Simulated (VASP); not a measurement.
# PbS: relaxation with set parts of the cell free, by functional and free to move

PbS, P1 (no. 1), 2 atoms in the cell.

| Functional | Free to move | Volume (Å³/atom) | Pressure in a fresh run at the final cell (GPa) | Pressure printed at the end of the relaxation (GPa) | Ionic steps, all stages | Electronic steps, all stages | Time (s) |
|---|---|---|---|---|---|---|---|
| AM05 | atoms | 24.782 | -0.16 | -0.16 | 22 | 167 | 84 |
| AM05 | atoms, shape and volume | 27.450 | -0.06 | -0.05 | 88 | 574 | 293 |
| AM05 | atoms and shape at fixed volume | 24.782 | 3.75 | 3.76 | 85 | 546 | 277 |
| AM05 | atoms and volume | 24.686 | 0.00 | 0.00 | 57 | 332 | 142 |
| AM05 | atoms and the z components of the lattice | 24.591 | 0.13 | 0.13 | 54 | 297 | 139 |
| AM05 | atoms and the x and y components of the lattice | 26.278 | 1.18 | 1.18 | 80 | 518 | 242 |
| AM05 | atoms and the y and z components of the lattice | 26.269 | 1.15 | 1.15 | 73 | 474 | 207 |
| PBE | atoms | 24.782 | 1.99 | 1.99 | 25 | 181 | 59 |
| PBE | atoms, shape and volume | 28.854 | 0.00 | -0.01 | 99 | 654 | 231 |
| PBE | atoms and shape at fixed volume | 24.782 | 4.66 | 4.65 | 60 | 382 | 126 |
| PBE | shape alone | 24.782 | -1.04 | -1.03 | 11 | 71 | 22 |
| PBE | shape and volume | 24.334 | 0.00 | 0.02 | 13 | 85 | 26 |
| PBE | volume alone | 24.337 | -0.01 | 0.02 | 7 | 60 | 18 |
| PBE | atoms and volume | 26.177 | 0.06 | 0.03 | 58 | 369 | 105 |
| PBE | atoms and the z components of the lattice | 26.046 | 0.49 | 0.48 | 58 | 365 | 104 |
| PBE | atoms and the x and y components of the lattice | 27.279 | 1.44 | 1.46 | 87 | 558 | 163 |
| PBE | atoms and the y and z components of the lattice | 27.232 | 1.52 | 1.50 | 83 | 531 | 153 |

Limits: the start was distorted on purpose (random strain, atoms moved at random), so the space group given is the start's and not the crystal's; rows 1, 2, 3, 4, 5, 6, 7, 8, 9, 10, 14, 15, 16, 17: atoms end with another number of neighbours than at the start, so this run may have left the structure it began in.

## Input of the first row

INCAR.step1:
```
SYSTEM = PbS
ALGO = Normal
EDIFF = 1E-6
EDIFFG = -0.01
ENCUT = 350
GGA = AM
IBRION = 2
ISIF = 2
ISMEAR = 0
ISYM = 0
KPAR = 4
LASPH = .TRUE.
LCHARG = .FALSE.
LREAL = .FALSE.
LWAVE = .FALSE.
NELM = 100
NSW = 60
POTIM = 0.5
PREC = Accurate
SIGMA = 0.05
```

INCAR.step3, as INCAR.step1 but for:
```
- EDIFFG = -0.01
- IBRION = 2
- NSW = 60
- POTIM = 0.5
+ NSW = 0
```

KPOINTS:
```
k-points
0
Gamma
  5 5 5
```

POSCAR.step1:
```
PbS
1.0
    3.6662850000     -0.0087970000     -0.0037730000
   -0.0087970000      3.6867380000      0.0187710000
   -0.0037730000      0.0187710000      3.6669790000
Pb S
1 1
Direct
    0.0104210000     -0.0005290000     -0.0007330000
    0.4895790000      0.5005290000      0.5007330000
```

POSCAR.step3:
```
PbS
1.0
    3.6662850000     -0.0087970000     -0.0037730000
   -0.0087970000      3.6867380000      0.0187710000
   -0.0037730000      0.0187710000      3.6669790000
Pb S
1 1
Direct
    0.0369074023      0.9531883475      0.9603382940
    0.4630925977      0.5468116525      0.5396617060
```

Commands (each step's output is kept before the next begins):
```
cat potpaw_PBE.64/Pb_d/POTCAR potpaw_PBE.64/S/POTCAR > POTCAR
cp INCAR.step1 INCAR
cp POSCAR.step1 POSCAR
mpirun -np 4 vasp_std > vasp.out
cp CONTCAR POSCAR
mpirun -np 4 vasp_std > vasp.out
cp CONTCAR POSCAR
cp INCAR.step3 INCAR
cp POSCAR.step3 POSCAR
mpirun -np 4 vasp_std > vasp.out
```

Changes of the last row against the first:
```
(step 1)
- GGA = AM
- NSW = 60
- ISIF = 2
+ NSW = 80
+ ISIF = 3
+ LATTICE_CONSTRAINTS = .FALSE. .TRUE. .TRUE.
(step 2)
- GGA = AM
- NSW = 60
- ISIF = 2
+ NSW = 80
+ ISIF = 3
+ LATTICE_CONSTRAINTS = .FALSE. .TRUE. .TRUE.
(step 3)
- GGA = AM
```

VASP 6.6.1 took 84 s on 4 cores (AMD EPYC 9R45 (Zen 5)), a shared host.
